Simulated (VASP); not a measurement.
# TePd (P6_3/mmc) in VASP: a series of runs, part 2 of 3

VASP 6.6.1.

## 3. Single point, r2SCAN (equal strain along all axes, cell held: -2.0 %)

The input, POSCAR:

```
TePd
1.0
    4.0986420977      0.0000000000      0.0000000000
   -2.0493210489      3.5495281776      0.0000000000
    0.0000000000      0.0000000000      5.6241484675
Te Pd
2 2
Direct
    0.3333333333      0.6666666667      0.2500000000
    0.6666666667      0.3333333333      0.7500000000
    0.0000000000      0.0000000000      0.0000000000
    0.0000000000      0.0000000000      0.5000000000
```

The input, INCAR.step1:

```
SYSTEM = TePd
PREC     = Accurate       ! precision mode
ENCUT    = 520            ! plane-wave cutoff, eV
ISMEAR   = 0              ! smearing method
SIGMA    = 0.1            ! smearing width, eV
LREAL    = .FALSE.        ! projectors in reciprocal space
LASPH    = .TRUE.         ! aspherical terms in the spheres
NELM     = 100            ! most SCF steps
NBANDS   = 24             ! bands
GGA      = PE             ! functional
ALGO     = Normal         ! electronic algorithm
EDIFF    = 1E-4           ! SCF threshold, eV
LWAVE    = .TRUE.         ! write WAVECAR
LCHARG   = .FALSE.        ! write CHGCAR
```

The input, INCAR.step2:

```
SYSTEM = TePd
PREC     = Accurate       ! precision mode
ENCUT    = 520            ! plane-wave cutoff, eV
EDIFF    = 1E-6           ! SCF threshold, eV
ISMEAR   = 0              ! smearing method
SIGMA    = 0.1            ! smearing width, eV
LREAL    = .FALSE.        ! projectors in reciprocal space
LASPH    = .TRUE.         ! aspherical terms in the spheres
NELM     = 100            ! most SCF steps
ALGO     = Normal         ! electronic algorithm
ISIF     = 2              ! what is computed and relaxed
LWAVE    = .FALSE.        ! write WAVECAR
LCHARG   = .TRUE.         ! write CHGCAR
METAGGA  = R2SCAN         ! meta-GGA
LMIXTAU  = .TRUE.       
LELF     = .TRUE.         ! ELF
LVHAR    = .TRUE.       
NBANDS   = 24             ! bands
ISTART   = 1
```

The input, KPOINTS:

```
regular mesh
0
G
  12 12 10
  0 0 0
```

Potentials or basis: VASP PAW PBE potentials, release 64 (Te, Pd).

Started as:

```sh
$ cat potpaw_PBE.64/Te/POTCAR potpaw_PBE.64/Pd/POTCAR > POTCAR
$ cp INCAR.step1 INCAR
$ mpirun -np 1 vasp_std > vasp.out
$ cp INCAR.step2 INCAR
$ mpirun -np 1 vasp_std > vasp.out
```

OUTCAR:

```text
SYSTEM = TePd
   PREC = Accurate
   ENCUT = 520
   EDIFF = 1E-6
   ISMEAR = 0
   LREAL = .FALSE.
   LASPH = .TRUE.
   NELM = 100
   ISIF = 2
   METAGGA = R2SCAN
   ISTART = 1

 ion  position               nearest neighbor table
   1  0.333  0.667  0.250-   3 2.75   4 2.75   3 2.75   4 2.75   3 2.75   4 2.75   2 3.68   2 3.68
                             2 3.68   2 3.68   2 3.68   2 3.68
   2  0.667  0.333  0.750-   3 2.75   4 2.75   3 2.75   4 2.75   3 2.75   4 2.75   1 3.68   1 3.68
                             1 3.68   1 3.68   1 3.68   1 3.68
   3  0.000  0.000  0.000-   1 2.75   2 2.75   2 2.75   1 2.75   2 2.75   1 2.75   4 2.81   4 2.81

   4  0.000  0.000  0.500-   1 2.75   2 2.75   2 2.75   1 2.75   2 2.75   1 2.75   3 2.81   3 2.81

  LATTYP: Found a hexagonal cell.
 ALAT       =     4.0986420977
 C/A-ratio  =     1.3721979947

  Lattice vectors:

 A1 = (   4.0986420977,   0.0000000000,   0.0000000000)
 A2 = (  -2.0493210489,   3.5495281776,   0.0000000000)
 A3 = (   0.0000000000,   0.0000000000,   5.6241484675)

Analysis of symmetry for initial positions (statically):
=====================================================================
 Subroutine PRICEL returns:
 Original cell was already a primitive cell.

 Routine SETGRP: Setting up the symmetry group for a
 hexagonal supercell.

 Subroutine GETGRP returns: Found 24 space group operations
 (whereof 12 operations were pure point group operations)
 out of a pool of 24 trial point group operations.

The static configuration has the point symmetry D_3d.
 The point group associated with its full space group is D_6h.

Analysis of symmetry for dynamics (positions and initial velocities):
=====================================================================
 Subroutine PRICEL returns:
 Original cell was already a primitive cell.

 Routine SETGRP: Setting up the symmetry group for a
 hexagonal supercell.

 Subroutine GETGRP returns: Found 24 space group operations
 (whereof 12 operations were pure point group operations)
[... 121 lines left out ...]
   EFERMI =   0.00;   METHOD = LEGACY
   ISMEAR =     0;   SIGMA  =   0.10  broadening in eV -4-tet -1-fermi 0-gaus
   EFERMI_NEDOS =   21; number of points for ismear=-14 and -15
   IALGO  =     38    algorithm
   IMIX   =      4    mixing-type and parameters
     AMIX     =   0.40;   BMIX     =  1.00
     AMIX_MAG =   1.60;   BMIX_MAG =  1.00
  volume/ion in A,a.u.               =      20.46       138.04
  Fermi-wavevector in a.u.,A,eV,Ry     =   1.197206  2.262392 19.501273  1.433303
  Thomas-Fermi vector in A             =   2.333127
   LORBIT       =      0    0 simple, 1 ext, 2 COOP (PROOUT), +10 PAW based schemes
   METAGGA = R2SCAN    functional components
   LHFCALC =     F    Hartree Fock is set to
   AEXX    =    0.0000 exact exchange contribution
   IVDW    =     0    specifies the selected vdW correction
   LEPSILON=     F    determine dielectric tensor
   LRPA    =     F    only Hartree local field effects (RPA)
 non-spin polarized calculation
 Gauss-broadening in eV      SIGMA  =   0.10
  energy-cutoff  :      520.00
  volume of cell :       81.82
 maximum number of plane-waves:      2223
   NGX = 15   NGY = 15   NGZ = 21

 number of electron      31.9999995 magnetization

 Free energy of the ion-electron system (eV)
  ---------------------------------------------------
  ext. energy  EPLUGINS =         0.00000000
  ---------------------------------------------------
  free energy    TOTEN  =       -98.05823488 eV

  energy without entropy =      -98.04779762  energy(sigma->0) =      -98.05301625

 E-fermi :   9.7397     XC(G=0): -11.9851

 val. band max:        9.7394948594   @ k =   0.4167   0.1667   0.1000
 cond. band min:       9.7510944195   @ k =   0.1667  -0.0000   0.4000
 fundamental gap:      0.0115995601
 Fermi energy:         9.7397117142

 k-point     1 :       0.0000    0.0000    0.0000
  band No.  band energies     occupation
      1      -4.6207      2.00000
      2      -1.9468      2.00000
      3       2.5638      2.00000
      4       3.7085      2.00000
      5       3.7085      2.00000
      6       4.7925      2.00000
[... 637 lines left out ...]
     23      17.4881      0.00000
     24      18.7825      0.00000

 [... further k-points ...]
[... 5 lines left out ...]
  --------------------------------------------------------------------------------------
  -------------------------------------------------------------------------------------
  Total        3.9393876      3.9393876      3.8118022     -0.0000000      0.0000000      0.0000000
  in kB       77.1386249     77.1386249     74.6403275     -0.0000000      0.0000000      0.0000000
  external PRESSURE =      76.3058591 kB  Pullay stress =       0.0000000 kB

 VOLUME and BASIS-vectors are now :
 -----------------------------------------------------------------------------
  energy-cutoff  :      520.00
  volume of cell :       81.82
      direct lattice vectors                 reciprocal lattice vectors
     4.098642098  0.000000000  0.000000000     0.243983245  0.140863792  0.000000000
    -2.049321049  3.549528178  0.000000000     0.000000000  0.281727585  0.000000000
     0.000000000  0.000000000  5.624148468     0.000000000  0.000000000  0.177804694

 POSITION                                       TOTAL-FORCE (eV/Angst)
 -----------------------------------------------------------------------------------
     -0.00000      2.36635      1.40604         0.000000      0.000000      0.000000
      2.04932      1.18318      4.21811        -0.000000     -0.000000      0.000000
      0.00000      0.00000      0.00000         0.000000      0.000000      0.000000
      0.00000      0.00000      2.81207         0.000000      0.000000      0.000000
 -----------------------------------------------------------------------------------
    total drift:                                0.000000     -0.000000      0.000000

  FREE ENERGIE OF THE ION-ELECTRON SYSTEM (eV)
  ---------------------------------------------------
  free  energy   TOTEN  =       -98.0582348756 eV

  energy  without entropy=      -98.0477976199  energy(sigma->0) =      -98.05301625
```

OUTCAR.step1:

```text
SYSTEM = TePd
   PREC = Accurate
   ENCUT = 520
   ISMEAR = 0
   LREAL = .FALSE.
   LASPH = .TRUE.
   NELM = 100
[... 881 lines left out ...]
      2.04932      1.18318      4.21811         0.000000     -0.000000      0.000000
      0.00000      0.00000      0.00000        -0.000000      0.000000      0.000000
      0.00000      0.00000      2.81207        -0.000000      0.000000      0.000000
 -----------------------------------------------------------------------------------
    total drift:                                0.000000     -0.000000      0.000000

  FREE ENERGIE OF THE ION-ELECTRON SYSTEM (eV)
  ---------------------------------------------------
  free  energy   TOTEN  =       -17.9850231210 eV

  energy  without entropy=      -17.9749873213  energy(sigma->0) =      -17.98000522
```

OSZICAR.step1:

```text
N       E                     dE             d eps       ncg     rms          rms(c)
DAV:   1     0.174958450372E+03    0.17496E+03   -0.13925E+04  5472   0.118E+03
DAV:   2    -0.114417741887E+02   -0.18640E+03   -0.17404E+03  6400   0.248E+02
DAV:   3    -0.181058119561E+02   -0.66640E+01   -0.65496E+01  6824   0.470E+01
DAV:   4    -0.181953196101E+02   -0.89508E-01   -0.89480E-01  6248   0.571E+00
DAV:   5    -0.181976019372E+02   -0.22823E-02   -0.22822E-02  7032   0.900E-01    0.166E+01
DAV:   6    -0.180413068092E+02    0.15630E+00   -0.32587E-01  5984   0.522E+00    0.984E+00
DAV:   7    -0.180086643747E+02    0.32642E-01   -0.15042E-01  5696   0.346E+00    0.170E+00
DAV:   8    -0.179852598974E+02    0.23404E-01   -0.86100E-02  5768   0.297E+00    0.876E-01
DAV:   9    -0.179854963929E+02   -0.23650E-03   -0.35352E-03  6752   0.328E-01    0.645E-01
DAV:  10    -0.179852156016E+02    0.28079E-03   -0.37020E-03  5856   0.461E-01    0.224E-01
DAV:  11    -0.179850339089E+02    0.18169E-03   -0.27890E-04  5400   0.173E-01    0.188E-01
DAV:  12    -0.179850231210E+02    0.10788E-04   -0.51523E-05  2976   0.426E-02
   1 F= -.17985023E+02 E0= -.17980005E+02  d E =-.100358E-01
```

Wall time 23 min (1 thread of Oxide Virtual Turin-like, shared host); peak memory 0.31 GiB.

What came out:

| Property | Result |
| --- | --- |
| Free energy | -98.0582 eV |
| Pressure | 7.6 GPa |
| Band gap on the k mesh | zero (bands 16 and 17 overlap by 1.36 eV) |

Stress tensor (GPa, compression positive):
```
7.71 0.00 0.00
0.00 7.71 0.00
0.00 0.00 7.46
```

Levels at points of the mesh, in eV from the Fermi level:
| k point | band 12 | band 13 | band 14 | band 15 | band 16 | band 17 | band 18 | band 19 | band 20 | band 21 |
| --- | --- | --- | --- | --- | --- | --- | --- | --- | --- | --- |
| (0.00, 0.00, 0.00) | -2.49 | -1.30 | -1.30 | -0.45 | 0.40 | 1.89 | 1.89 | 2.63 | 4.20 | 5.47 |
| (0.50, 0.00, 0.00) | -3.16 | -2.67 | -2.48 | -2.48 | -1.58 | 0.83 | 2.38 | 4.16 | 4.36 | 5.16 |
| (0.00, 0.00, 0.50) | -3.50 | -1.96 | -1.96 | 0.85 | 0.85 | 0.85 | 0.85 | 4.90 | 4.90 | 6.18 |
| (0.50, 0.00, 0.50) | -3.18 | -2.97 | -2.97 | -0.56 | -0.56 | 0.54 | 0.54 | 3.64 | 3.64 | 6.80 |

Caveat: the cell differs from its parent crystal (equal strain along all axes, cell held: -2.0 %); the cell stands under pressure; the PAW data sets were made with another functional, which shifts forces and pressure a little; spin-orbit coupling is left out, which moves the levels of the heavy elements.

## 4. Single point, r2SCAN (equal strain along all axes, cell held: -1.0 %)

The input, POSCAR:

```
TePd
1.0
    4.1404649763      0.0000000000      0.0000000000
   -2.0702324881      3.5857478529      0.0000000000
    0.0000000000      0.0000000000      5.6815377376
Te Pd
2 2
Direct
    0.3333333333      0.6666666667      0.2500000000
    0.6666666667      0.3333333333      0.7500000000
    0.0000000000      0.0000000000      0.0000000000
    0.0000000000      0.0000000000      0.5000000000
```

The input, INCAR.step1:

```
SYSTEM = TePd
ALGO = Normal
EDIFF = 1E-4
ENCUT = 520
GGA = PE
ISMEAR = 0
LASPH = .TRUE.
LCHARG = .FALSE.
LREAL = .FALSE.
LWAVE = .TRUE.
NBANDS = 24
NELM = 100
PREC = Accurate
SIGMA = 0.1
```

The input, INCAR.step2:

```
SYSTEM = TePd
ALGO = Normal
EDIFF = 1E-6
ENCUT = 520
ISIF = 2
ISMEAR = 0
ISTART = 1
LASPH = .TRUE.
LCHARG = .FALSE.
LMIXTAU = .TRUE.
LREAL = .FALSE.
LWAVE = .FALSE.
METAGGA = R2SCAN
NBANDS = 24
NELM = 100
PREC = Accurate
SIGMA = 0.1
```

The input, KPOINTS:

```
k-points
0
G
  12 12 10
  0 0 0
```

Potentials or basis: VASP PAW PBE potentials, release 64 (Te, Pd).

Started as:

```sh
$ cat potpaw_PBE.64/Te/POTCAR potpaw_PBE.64/Pd/POTCAR > POTCAR
$ cp INCAR.step1 INCAR
$ mpirun -np 1 vasp_std > vasp.out
$ cp INCAR.step2 INCAR
$ mpirun -np 1 vasp_std > vasp.out
```

OUTCAR:

```text
SYSTEM = TePd
   EDIFF = 1E-6
   ENCUT = 520
   ISIF = 2
   ISMEAR = 0
   ISTART = 1
   LASPH = .TRUE.
   LREAL = .FALSE.
   METAGGA = R2SCAN
   NELM = 100
   PREC = Accurate

 ion  position               nearest neighbor table
   1  0.333  0.667  0.250-   3 2.78   4 2.78   3 2.78   4 2.78   3 2.78   4 2.78
   2  0.667  0.333  0.750-   3 2.78   4 2.78   3 2.78   4 2.78   3 2.78   4 2.78
   3  0.000  0.000  0.000-   1 2.78   2 2.78   1 2.78   2 2.78   2 2.78   1 2.78   4 2.84   4 2.84

   4  0.000  0.000  0.500-   1 2.78   2 2.78   1 2.78   2 2.78   2 2.78   1 2.78   3 2.84   3 2.84

  LATTYP: Found a hexagonal cell.
 ALAT       =     4.1404649763
 C/A-ratio  =     1.3721979947

  Lattice vectors:

 A1 = (   4.1404649763,   0.0000000000,   0.0000000000)
 A2 = (  -2.0702324881,   3.5857478529,   0.0000000000)
 A3 = (   0.0000000000,   0.0000000000,   5.6815377376)

Analysis of symmetry for initial positions (statically):
=====================================================================
 Subroutine PRICEL returns:
 Original cell was already a primitive cell.

 Routine SETGRP: Setting up the symmetry group for a
 hexagonal supercell.

 Subroutine GETGRP returns: Found 24 space group operations
 (whereof 12 operations were pure point group operations)
 out of a pool of 24 trial point group operations.

The static configuration has the point symmetry D_3d.
 The point group associated with its full space group is D_6h.

Analysis of symmetry for dynamics (positions and initial velocities):
=====================================================================
 Subroutine PRICEL returns:
 Original cell was already a primitive cell.

 Routine SETGRP: Setting up the symmetry group for a
 hexagonal supercell.

[... 118 lines left out ...]
   TEBEG  =    0.0;   TEEND  =   0.0 temperature during run
   PSTRESS=    0.0 pullay stress
   NELECT =      32.0000    total number of electrons
   NUPDOWN=      -1.0000    fix difference up-down
   EMIN   =  10.00;   EMAX   =-10.00  energy-range for DOS
   EFERMI =   0.00;   METHOD = LEGACY
   ISMEAR =     0;   SIGMA  =   0.10  broadening in eV -4-tet -1-fermi 0-gaus
   EFERMI_NEDOS =   21; number of points for ismear=-14 and -15
   IALGO  =     38    algorithm
   IMIX   =      4    mixing-type and parameters
     AMIX     =   0.40;   BMIX     =  1.00
     AMIX_MAG =   1.60;   BMIX_MAG =  1.00
  volume/ion in A,a.u.               =      21.09       142.31
  Fermi-wavevector in a.u.,A,eV,Ry     =   1.185113  2.239540 19.109297  1.404494
  Thomas-Fermi vector in A             =   2.321314
   LORBIT       =      0    0 simple, 1 ext, 2 COOP (PROOUT), +10 PAW based schemes
   METAGGA = R2SCAN    functional components
   LHFCALC =     F    Hartree Fock is set to
   AEXX    =    0.0000 exact exchange contribution
   IVDW    =     0    specifies the selected vdW correction
   LEPSILON=     F    determine dielectric tensor
   LRPA    =     F    only Hartree local field effects (RPA)
 non-spin polarized calculation
 Gauss-broadening in eV      SIGMA  =   0.10
  energy-cutoff  :      520.00
  volume of cell :       84.35
 maximum number of plane-waves:      2319
 NGX is ok and might be reduce to    32
   NGX = 15   NGY = 15   NGZ = 21

 number of electron      31.9999998 magnetization

 Free energy of the ion-electron system (eV)
  ---------------------------------------------------
  ext. energy  EPLUGINS =         0.00000000
  ---------------------------------------------------
  free energy    TOTEN  =       -98.14629243 eV

  energy without entropy =      -98.13601403  energy(sigma->0) =      -98.14115323

 E-fermi :   9.2293     XC(G=0): -11.8096

 val. band max:        9.2278159418   @ k =   0.2500   0.0833   0.4000
 cond. band min:       9.2373865435   @ k =   0.2500   0.2500   0.2000
 fundamental gap:      0.0095706017
 Fermi energy:         9.2292839833

 k-point     1 :       0.0000    0.0000    0.0000
  band No.  band energies     occupation
      1      -4.8577      2.00000
      2      -2.3457      2.00000
      3       2.3322      2.00000
      4       3.4510      2.00000
      5       3.4510      2.00000
      6       4.5262      2.00000
[... 637 lines left out ...]
     23      16.9115      0.00000
     24      18.2183      0.00000

 [... further k-points ...]
[... 5 lines left out ...]
  --------------------------------------------------------------------------------------
  -------------------------------------------------------------------------------------
  Total        1.8947948      1.8947948      1.8551194      0.0000000      0.0000000      0.0000000
  in kB       35.9896819     35.9896819     35.2360888      0.0000000      0.0000000      0.0000000
  external PRESSURE =      35.7384842 kB  Pullay stress =       0.0000000 kB

 VOLUME and BASIS-vectors are now :
 -----------------------------------------------------------------------------
  energy-cutoff  :      520.00
  volume of cell :       84.35
      direct lattice vectors                 reciprocal lattice vectors
     4.140464976  0.000000000  0.000000000     0.241518768  0.139440926  0.000000000
    -2.070232488  3.585747853  0.000000000     0.000000000  0.278881851  0.000000000
     0.000000000  0.000000000  5.681537738     0.000000000  0.000000000  0.176008687

 POSITION                                       TOTAL-FORCE (eV/Angst)
 -----------------------------------------------------------------------------------
     -0.00000      2.39050      1.42038         0.000000      0.000000      0.000000
      2.07023      1.19525      4.26115        -0.000000     -0.000000      0.000000
      0.00000      0.00000      0.00000         0.000000      0.000000      0.000000
      0.00000      0.00000      2.84077         0.000000      0.000000      0.000000
 -----------------------------------------------------------------------------------
    total drift:                               -0.000000      0.000000      0.000000

  FREE ENERGIE OF THE ION-ELECTRON SYSTEM (eV)
  ---------------------------------------------------
  free  energy   TOTEN  =       -98.1462924279 eV

  energy  without entropy=      -98.1360140265  energy(sigma->0) =      -98.14115323
```

OUTCAR.step1:

```text
SYSTEM = TePd
   EDIFF = 1E-4
   ENCUT = 520
   GGA = PE
   ISMEAR = 0
   LASPH = .TRUE.
   LREAL = .FALSE.
   NELM = 100
[... 879 lines left out ...]
      2.07023      1.19525      4.26115         0.000000     -0.000000      0.000000
      0.00000      0.00000      0.00000         0.000000      0.000000      0.000000
      0.00000      0.00000      2.84077         0.000000      0.000000      0.000000
 -----------------------------------------------------------------------------------
    total drift:                               -0.000000      0.000000      0.000000

  FREE ENERGIE OF THE ION-ELECTRON SYSTEM (eV)
  ---------------------------------------------------
  free  energy   TOTEN  =       -18.0943057984 eV

  energy  without entropy=      -18.0843728684  energy(sigma->0) =      -18.08933933
```

OSZICAR.step1:

```text
N       E                     dE             d eps       ncg     rms          rms(c)
DAV:   1     0.172434465694E+03    0.17243E+03   -0.13872E+04  5472   0.118E+03
DAV:   2    -0.116040717869E+02   -0.18404E+03   -0.17129E+03  6352   0.244E+02
DAV:   3    -0.182047547983E+02   -0.66007E+01   -0.65062E+01  6864   0.465E+01
DAV:   4    -0.182950242808E+02   -0.90269E-01   -0.90249E-01  6312   0.570E+00
DAV:   5    -0.182972151349E+02   -0.21909E-02   -0.21908E-02  6904   0.864E-01    0.154E+01
DAV:   6    -0.181468687324E+02    0.15035E+00   -0.31329E-01  5976   0.503E+00    0.915E+00
DAV:   7    -0.181182272116E+02    0.28642E-01   -0.14979E-01  5728   0.340E+00    0.170E+00
DAV:   8    -0.180946652769E+02    0.23562E-01   -0.89456E-02  5776   0.299E+00    0.915E-01
DAV:   9    -0.180948995846E+02   -0.23431E-03   -0.35910E-03  6704   0.329E-01    0.697E-01
DAV:  10    -0.180945416922E+02    0.35789E-03   -0.44459E-03  5768   0.508E-01    0.257E-01
DAV:  11    -0.180943216716E+02    0.22002E-03   -0.32313E-04  5792   0.186E-01    0.212E-01
DAV:  12    -0.180943057984E+02    0.15873E-04   -0.60583E-05  3024   0.466E-02
   1 F= -.18094306E+02 E0= -.18089339E+02  d E =-.993293E-02
```

It took 25 min on 1 thread of Oxide Virtual Turin-like, shared host; peak memory 0.33 GiB.

Results:

```yaml
Free_energy: -98.1463 eV
Pressure: 3.6 GPa
Band_gap_on_the_k_mesh: zero (bands 16 and 17 overlap by 1.28 eV)
```

Caveat: the cell differs from its parent crystal (equal strain along all axes, cell held: -1.0 %); the cell stands under pressure; the PAW data sets were made with another functional, which shifts forces and pressure a little; spin-orbit coupling is left out, which moves the levels of the heavy elements.

(Part 2 of 3 ends here.)
